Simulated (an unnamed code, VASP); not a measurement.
# Cross-check of Si (Silicon) between VASP and the unnamed code

Aim: how closely do two programs agree when they are given the same cell, functional and k mesh? The cell is taken from a series of runs on this material, whose earlier steps may have relaxed, scaled, displaced or heated it; both programs get it as it stands.

Calculated with the unnamed code; plane waves, with VASP 6.6.1 beside it; PBE0.

## Step 1: Starting point

Symmetry: Fd-3m, No. 227, cubic system. The conventional cell has a = 5.431 Å, b = 5.431 Å, c = 5.431 Å, α = 90.00°, β = 90.00°, γ = 90.00°. Nearest to Si lie 4 Si at 2.35 Å.

As a file:

```xyz
2
Lattice="0.0000 2.7155 2.7155 2.7155 0.0000 2.7155 2.7155 2.7155 0.0000" Properties=species:S:1:pos:R:3 pbc="T T T"
Si    0.0000    0.0000    0.0000
Si    1.3577    1.3577    1.3577
```

## Step 2: VASP: single point, PBE0

A single point takes one fixed geometry, so differences don't come from the geometry; what else differs is listed under the comparison.

Lines of VASP's logs that name or quote its potential files are left out.

The run reads the wave functions of an earlier VASP run, which isn't shown here.

Input file INCAR:

```
SYSTEM = Si
PREC = Accurate
ENCUT = 400
EDIFF = 1E-06
NELM = 100
ISMEAR = -1
SIGMA = 0.03
LREAL = .FALSE.
ALGO = Normal
LHFCALC = .TRUE.
AEXX = 0.25
GGA = PE
LASPH = .TRUE.
NBANDS = 10
PRECFOCK = Fast
LORBIT = 11
LWAVE = .FALSE.
LCHARG = .FALSE.
KPAR = 4
ISIF = 2
```

Input file POSCAR:

```
Si
1.0
    0.0000000000      2.7154800000      2.7154800000
    2.7154800000      0.0000000000      2.7154800000
    2.7154800000      2.7154800000      0.0000000000
Si
2
Direct
    0.0000000000      0.0000000000      0.0000000000
    0.2500000000      0.2500000000      0.2500000000
```

Input file KPOINTS:

```
Automatic mesh
0
Gamma
6 6 6
0 0 0
```

PAW data sets: Si (PBE family, release 64).

Launch:

```bash
> mpirun -np 4 vasp_std
```

Numbers of over 12 decimals in the logs are rounded to 6 here.

The program printed:

```text
[banner, memory and clock lines left out]
running    4 mpi-ranks, on    1 nodes
 distrk:  each k-point on    1 cores,    4 groups
 distr:  one band on    1 cores,    1 groups

 POSCAR found type information on POSCAR Si
 POSCAR found :  1 types and       2 ions
 LDA part: xc-table for (Slater+PW92), standard interpolation
 found WAVECAR, reading the header
 POSCAR, INCAR and KPOINTS ok, starting setup
 FFT: planning ... GRIDC
 FFT: planning ... GRID_SOFT
 FFT: planning ... GRID
 reading WAVECAR
 the WAVECAR file was read successfully
 initial charge from wavefunction
 entering main loop
       N       E                     dE             d eps       ncg     rms          rms(c)
DAV:   1    -0.135610610446E+02   -0.13561E+02   -0.41903E-01   330   0.400E+00    0.343E+00
DAV:   2    -0.135653227543E+02   -0.42617E-02   -0.98813E-03   364   0.680E-01    0.227E+00
DAV:   3    -0.135649260783E+02    0.39668E-03   -0.59151E-04   348   0.141E-01    0.134E+00
DAV:   4    -0.135647256370E+02    0.20044E-03   -0.48133E-05   352   0.453E-02    0.774E-01
DAV:   5    -0.135646527172E+02    0.72920E-04   -0.17021E-05   344   0.261E-02    0.443E-01
DAV:   6    -0.135646277781E+02    0.24939E-04   -0.68631E-06   342   0.162E-02    0.253E-01
DAV:   7    -0.135646194984E+02    0.82797E-05   -0.25642E-06   306   0.973E-03    0.144E-01
DAV:   8    -0.135646168389E+02    0.26595E-05   -0.86705E-07   160   0.571E-03    0.825E-02
DAV:   9    -0.135646160431E+02    0.79578E-06   -0.37038E-07   160   0.389E-03
   1 F= -.13564616E+02 E0= -.13564616E+02  d E =-.423528E-11
```

OUTCAR, selected parts (step 2):

```text
ion  position               nearest neighbor table
   1  0.000  0.000  0.000-   2 2.35   2 2.35   2 2.35   2 2.35
   2  0.250  0.250  0.250-   1 2.35   1 2.35   1 2.35   1 2.35

  LATTYP: Found a face centered cubic cell.
 ALAT       =     5.4309600000

 Subroutine GETGRP returns: Found 48 space group operations
 (whereof 24 operations were pure point group operations)

The static configuration has the point symmetry T_d .
 The point group associated with its full space group is O_h .

 Found     16 irreducible k-points:

   k-points           NKPTS =     16   k-points in BZ     NKDIM =    216   number of bands    NBANDS=     10

   dimension x,y,z NGX =    28 NGY =   28 NGZ =   28
   dimension x,y,z NGXF=    56 NGYF=   56 NGZF=   56

   ENCUT  =  400.0 eV  29.40 Ry    5.42 a.u.   6.26  6.26  6.26*2*pi/ulx,y,z

   NELECT =       8.0000    total number of electrons

 k-points in reciprocal lattice and weights: Automatic mesh
   0.00000000  0.00000000  0.00000000       0.005
   0.16666667  0.00000000  0.00000000       0.037
   0.33333333  0.00000000  0.00000000       0.037
   0.50000000  0.00000000  0.00000000       0.019
   0.16666667  0.16666667  0.00000000       0.028
   0.33333333  0.16666667  0.00000000       0.111
   0.50000000  0.16666667  0.00000000       0.111
  -0.33333333  0.16666667  0.00000000       0.111
  -0.16666667  0.16666667  0.00000000       0.056
[...]
-0.33333333  0.33333333  0.16666667       0.111
  -0.33333333  0.50000000  0.16666667       0.056

  exchange ACFDT corr.  =         0.00000000  see jH, gK, PRB 81, 115126

 average (electrostatic) potential at core
       1 -79.1159       2 -79.1159

 E-fermi :   5.7969

 k-point     1 :       0.0000    0.0000    0.0000
  band No.  band energies     occupation
      1      -8.2552      2.00000
      2       5.1296      2.00000
      3       5.1296      2.00000
      4       5.1296      2.00000
      5       9.1420      0.00000
      6       9.1420      0.00000
      7       9.1420      0.00000
      8      10.1463      0.00000
      9      14.6478      0.00000
    ...

 k-point     2 :       0.1667    0.0000    0.0000
  band No.  band energies     occupation
      1      -7.8544      2.00000
      2       2.5312      2.00000
      3       4.6503      2.00000
      4       4.6503      2.00000
      5       8.9275      0.00000
      6       9.8413      0.00000
      7       9.8413      0.00000
      8      12.2992      0.00000
      9      13.9402      0.00000
    ...

 k-point     3 :       0.3333    0.0000    0.0000
  band No.  band energies     occupation
      1      -6.7246      2.00000
      2      -0.8264      2.00000
      3       4.0269      2.00000
      4       4.0269      2.00000
      5       8.2947      0.00000
      6      10.1605      0.00000
      7      10.1605      0.00000
      8      14.7080      0.00000
      9      14.9278      0.00000
    ...

  Total       -0.0008085     -0.0008085     -0.0008085      0.0000000      0.0000000      0.0000000
  in kB       -0.0323470     -0.0323470     -0.0323470      0.0000000      0.0000000      0.0000000
  external PRESSURE =      -0.0323470 kB  Pullay stress =       0.0000000 kB

  energy-cutoff  :      400.00
  volume of cell :       40.05
      direct lattice vectors                 reciprocal lattice vectors
     0.000000000  2.715480000  2.715480000    -0.184129509  0.184129509  0.184129509
     2.715480000  0.000000000  2.715480000     0.184129509 -0.184129509  0.184129509
     2.715480000  2.715480000  0.000000000     0.184129509  0.184129509 -0.184129509

 POSITION                                       TOTAL-FORCE (eV/Angst)
 -----------------------------------------------------------------------------------
      0.00000      0.00000      0.00000        -0.000000     -0.000000     -0.000000
      1.35774      1.35774      1.35774         0.000000      0.000000      0.000000
 -----------------------------------------------------------------------------------
    total drift:                               -0.000000     -0.000000     -0.000000

  FREE ENERGIE OF THE ION-ELECTRON SYSTEM (eV)
  ---------------------------------------------------
  free  energy   TOTEN  =       -13.5646160431 eV

  energy  without entropy=      -13.5646160431  energy(sigma->0) =      -13.56461604

 total charge
# of ion       s       p       d       tot
------------------------------------------
    1        0.756   0.966   0.000   1.723
    2        0.756   0.966   0.000   1.723
--------------------------------------------------
tot          1.512   1.933   0.000   3.445

[... 3 further parts left out ...]
```

The run ends at a pressure of 0.00 GPa.

## Step 3: unnamed code: single point, PBE0

The unnamed code runs on its default PAW (the set named soft_2) files.

The same cell, functional, mesh and smearing now go to the unnamed code, which takes its cutoff from its data sets.

Input file input.yaml:

```yaml
crystal:
  lattice:
    - [0.0, 2.71548, 2.71548]
    - [2.71548, 0.0, 2.71548]
    - [2.71548, 2.71548, 0.0]
  atoms:
    - { symbol: Si, position: [0.0, 0.0, 0.0] }
    - { symbol: Si, position: [0.25, 0.25, 0.25] }
hamiltonian:
  xc: pbe0
kpoints:
  mp_grid: { grid: [6, 6, 6] }
scf:
  occupations: { method: fermi_dirac, width: 0.03 }
  convergence: { dr2_threshold: 1.0e-09 }
output:
  eigenstates: { nscf_kmesh: { grid: [14, 14, 14] } }
```

Launch:

```bash
> dft run input.yaml --threads 2 --pin off --max-ram 4096MiB --backend cpu --events-out ev --progress --plain --runs-dir out
```

The program printed:

```text
Engine: dft, x86_64-unknown-linux-gnu
Pseudopotentials: kind: paw
Pseudopotential: Si, paw, valence charge 4, recommended cutoff 420 eV (normal), Si.paw
Functional definition: PBE0
  parameter a = 0.25
  parameter kappa = 0.804
  parameter beta = 0.066725
  exchange = (1 - a)*pbe_x(kappa = kappa, mu = beta*pi^2/3) + a*exact_x
  correlation = pbe_c(beta = beta)
Crystal: 2 atoms, lattice volume = 40.047 Å³
Basis set: ecut = 420 eV, 749 PW (Γ)
Bands: 8, of which v1, the nominal top of the filled ones, is band 4 counted from 1 (3 counted from 0)
Symmetry: 48 space group operations
Space group: Fd-3m (ITA 227), of the structure as read, at distance tolerance 3.4e-5 Å
k-points: 16 of 216
Non-local potential: Si, projectors of the file, l = 0: 2, l = 1: 2, l = 2: 2
PAW form: soft (Blöchl's): semilocal exchange-correlation on the pseudo side does not see the compensation charge
PAW frozen core: Si, regenerated for the run's functional, and the local potential with it (the file was generated under x = pbe(κ = 0.804, μ = 0.219515), c = pbe(β = 0.066725))
PAW one-centre angular grid: Si, 110 points (default); XC on 64 Gauss nodes
Initial density: superposition of atomic densities (neutral atoms: chi_scale 0, normalization atom), corrected by the library's trained network
Initial wavefunctions: pseudopotential atomic-orbital guess
Functional: x = pbe(κ = 0.804, μ = 0.219515), c = pbe(β = 0.066725), warm-up for x = 0.75 pbe(κ = 0.804, μ = 0.219515) + 0.25 exact, c = pbe(β = 0.066725)
SCF iter   1: F=—  HF=-1271.584381 eV  |F-HF|=—  |Δ(HF+E_count)|=         —  Δρ=7.30e-4  dr2=8.14e-5  ethr=1.77e-3  ⟨swp⟩=7.4  Hψ=646  notcnv=0
preconditioner: auto → none  [insulator: Δε(μ)=0.702 eV  Ē_g=9.478 eV  σ=0.030 eV  W_gap=1.00  n_scr=8 (ndim 8)  ℏωp=16.6 eV  f_vac=0.000  D(μ)=0.00/eV (n_scr^D=0)]
SCF iter   2: F=-1271.584638 eV  HF=-1271.584592 eV  |F-HF|=4.58e-5  |Δ(HF+E_count)|=   2.12e-4  Δρ=3.60e-4  dr2=1.88e-5  ethr=1.02e-6  ⟨swp⟩=4.4  Hψ=378  notcnv=0  defer=2
SCF 1 stopped early in 2 iterations: F = -1271.584638 eV  dr2 = 1.88e-5
  greatest PAW one-centre occupation: 0.633 electrons in one spin orbital (limit 2), on the Si atom at site 1 (counted from 0), in its partial waves of l = 0
Initial density: handed on by an earlier stage of this run
Initial wavefunctions: those handed on with the density
Functional: x = 0.75 pbe(κ = 0.804, μ = 0.219515) + 0.25 exact, c = pbe(β = 0.066725)
Frozen-core exchange: fock
SCF iter   1: F=—  HF=-1272.907392 eV  |F-HF|=—  |Δ(HF+E_count)|=         —  Δρ=2.83e-3  dr2=2.43e-3  ethr=2.36e-6  ⟨swp⟩=6.4  Hψ=655  notcnv=0
preconditioner: auto → none  [insulator: Δε(μ)=1.867 eV  Ē_g=11.610 eV  σ=0.030 eV  W_gap=1.00  n_scr=8 (ndim 8)  ℏωp=16.6 eV  f_vac=0.000  D(μ)=0.00/eV (n_scr^D=0)]
SCF iter   2: F=—  HF=-1272.906392 eV  |F-HF|=—  |Δ(HF+E_count)|=   1.00e-3  Δρ=1.30e-3  dr2=1.17e-3  ethr=2.36e-6  ⟨swp⟩=3.0  Hψ=259  notcnv=0
SCF iter   3: F=—  HF=-1272.910793 eV  |F-HF|=—  |Δ(HF+E_count)|=   4.40e-3  Δρ=5.92e-4  dr2=1.35e-4  ethr=2.36e-6  ⟨swp⟩=3.9  Hψ=295  notcnv=0
iter 4 solved again at ethr=1.28e-8 eV; its pass at ethr=1.19e-6 eV (dr2=1.03e-6 eV) is discarded
SCF iter   4: F=—  HF=-1272.910759 eV  |F-HF|=—  |Δ(HF+E_count)|=   3.49e-5  Δρ=6.10e-5  dr2=2.54e-5  ethr=1.28e-8  ⟨swp⟩=4.0  Hψ=534  notcnv=0
eigensolver tolerance schedule: the retry pair's looser diagonalisation over-reported the residual by 0.35 of it (diagonalisation noise at 0.36 of the residual, at the tolerance the schedule requests for it); recorded, not acted on — ethr = c·dr2/N_el stays at c = 1.0e-1
SCF iter   5: F=—  HF=-1272.910898 eV  |F-HF|=—  |Δ(HF+E_count)|=   1.40e-4  Δρ=1.25e-4  dr2=6.72e-6  ethr=9.50e-9  ⟨swp⟩=4.8  Hψ=349  notcnv=0
SCF iter   6: F=-1272.910896 eV  HF=-1272.910896 eV  |F-HF|=1.57e-10  |Δ(HF+E_count)|=   2.13e-6  Δρ=1.89e-6  dr2=1.16e-6  ethr=9.50e-9  ⟨swp⟩=3.0  Hψ=257  notcnv=0
SCF 2 stopped early in 6 iterations: F = -1272.910896 eV  dr2 = 1.16e-6
  greatest PAW one-centre occupation: 0.635 electrons in one spin orbital (limit 2), on the Si atom at site 1 (counted from 0), in its partial waves of l = 0
hybrid outer 1: dexx = +5.453e-3 eV, tail = 3.70e-6 eV
Frozen-core exchange: fock
SCF iter   1: F=—  HF=-1272.910889 eV  |F-HF|=—  |Δ(HF+E_count)|=         —  Δρ=2.22e-5  dr2=2.07e-7  ethr=2.31e-7  ⟨swp⟩=3.9  Hψ=322  notcnv=0
preconditioner: auto → none  [insulator: Δε(μ)=1.935 eV  Ē_g=11.626 eV  σ=0.030 eV  W_gap=1.00  n_scr=8 (ndim 8)  ℏωp=16.6 eV  f_vac=0.000  D(μ)=0.00/eV (n_scr^D=0)]
SCF iter   2: F=—  HF=-1272.910889 eV  |F-HF|=—  |Δ(HF+E_count)|=   1.35e-7  Δρ=1.01e-5  dr2=3.54e-8  ethr=2.19e-9  ⟨swp⟩=3.8  Hψ=266  notcnv=0
iter 3 solved again at ethr=2.36e-11 eV; its pass at ethr=3.10e-10 eV (dr2=1.89e-9 eV) is discarded
SCF iter   3: F=—  HF=-1272.910889 eV  |F-HF|=—  |Δ(HF+E_count)|=   7.33e-9  Δρ=4.26e-6  dr2=2.46e-9  ethr=2.36e-11  ⟨swp⟩=3.0  Hψ=481  notcnv=0  defer=4
SCF iter   4: F=-1272.910889 eV  HF=-1272.910889 eV  |F-HF|=1.82e-11  |Δ(HF+E_count)|=   7.33e-9  Δρ=5.08e-7  dr2=8.06e-11  ethr=2.28e-11  ⟨swp⟩=3.5  Hψ=280  notcnv=0
SCF 3 converged in 4 iterations: F = -1272.910889 eV  dr2 = 8.06e-11
hybrid outer 2: dexx = +2.101e-7 eV, tail = 1.05e-9 eV, Δε = 9.60e-4 eV (about 1.82e-5 eV left of the loop's levels)
NSCF: frozen V_eff on 104 k-points
hybrid SCF converged: 2 outer / 10 inner (+2 warm-up), last move |dexx| = 2.10e-7 eV, tail = 1.05e-9 eV
Stability not checked: this state was not tested for a lower state beside it, because the functional holds exact exchange (a hybrid, or Hartree-Fock), whose exchange loop this test does not read (fock_operator; see scf.lower_state_search)
Free energy (F): -1272.910889 eV
Frozen-core exchange: fock
Harris-Foulkes:  -1272.910889 eV  (|F-HF|=1.82e-11)
Internal energy: -1272.910889 eV  (E = F + TS)
E sigma→0 (E₀):  -1272.910889 eV
Fermi energy:    6.512801 eV
--- Per-component energies (eV) ---
  E_band       = -0.727076
  E_kinetic    = 81.060962
  E_local      = -53.850947  (includes V_loc(G=0)·N_el)
  E_nonlocal   = 50.665077
  E_hartree    = 14.995537
  E_xc         = -85.609427
  E_vxc        = -73.044669  (∫ρ·V_xc dr)
  E_exx        = -14.419731  (= α·E_x^exact, valence–valence)
  E_paw        = -1037.118279  (= ΣΔE_a)
  E_vpaw       = -6.709160  (= ΣTr[D̂ρ^β])
  E_aug_tail   = 0.000012  (compensation charges beyond the density's cutoff)
  E_ewald      = -228.520872
  E_core_change = -0.113223  (= ΣΔE_core)
  E_smearing   = -0.000000  (= −TS)
  E_closure    = -0.000000  (closes the sum)
  Σ components = -1272.910889   (vs F -1272.910889, Δ=0.00e0)
--- Band table (eV; the first three rows and the last of 16) ---
  k-point 0: bands = ["-7.8333", "5.5637", "5.5637", "5.5637", "9.5390", "9.5390", "9.5390", "10.5505"]
  k-point 1: bands = ["-7.4326", "2.9524", "5.0818", "5.0818", "9.3268", "10.2419", "10.2419", "12.7094"]
  k-point 2: bands = ["-6.3028", "-0.4086", "4.4552", "4.4552", "8.6925", "10.5607", "10.5607", "15.1128"]
  k-point 15: bands = ["-3.0702", "-3.0702", "1.5204", "1.5204", "9.6961", "9.6961", "14.0870", "14.0870"]
```

Wall time 15 min (2 threads of Intel Xeon at 2.50GHz (Skylake/Cascade Lake), shared host); peak memory 0.8 GiB.

## Step 4: Side by side

Known differences besides the potentials themselves: exact exchange at q = 0 is treated differently, which shows on coarse meshes; VASP keeps PBE cores, the unnamed code makes them for the functional; the cutoff is 420 eV in the unnamed code and 400 eV in VASP; VASP takes a coarser grid for exact exchange (PRECFOCK = Fast). Total energies have different zeros and are not compared.

The two programs side by side:

```csv
quantity,unnamed code,VASP,difference
gap on the k mesh (eV),1.935,1.972,-0.037
```

A gap on the mesh is an upper bound, since the band edges may lie between its points.

## Step 5: What came out

| Property | Result |
| --- | --- |
| difference in gap on the k mesh (single point, PBE0) | -0.037 eV |

The difference in gap on the k mesh is -0.037 eV (single point, PBE0), within the 0.08 eV picked in this series as the mark of a large difference. How closely two codes agree says nothing of how well the functional describes the real material.

[Lines on the potential files, build, host, timing and source positions are cut from VASP's logs without a mark.]

[Logs are printed without paths, hosts, clocks, repeated set-up lines and the standing remarks that a program may print on its own settings, such as how far it seeks lower states.]

[Hosts, paths, dates, database ids (printed as entryN), source tags and the programs' standing remarks are cut or masked in the printed files.]

[VASP runs that did not converge can be left out without a line of their own.]
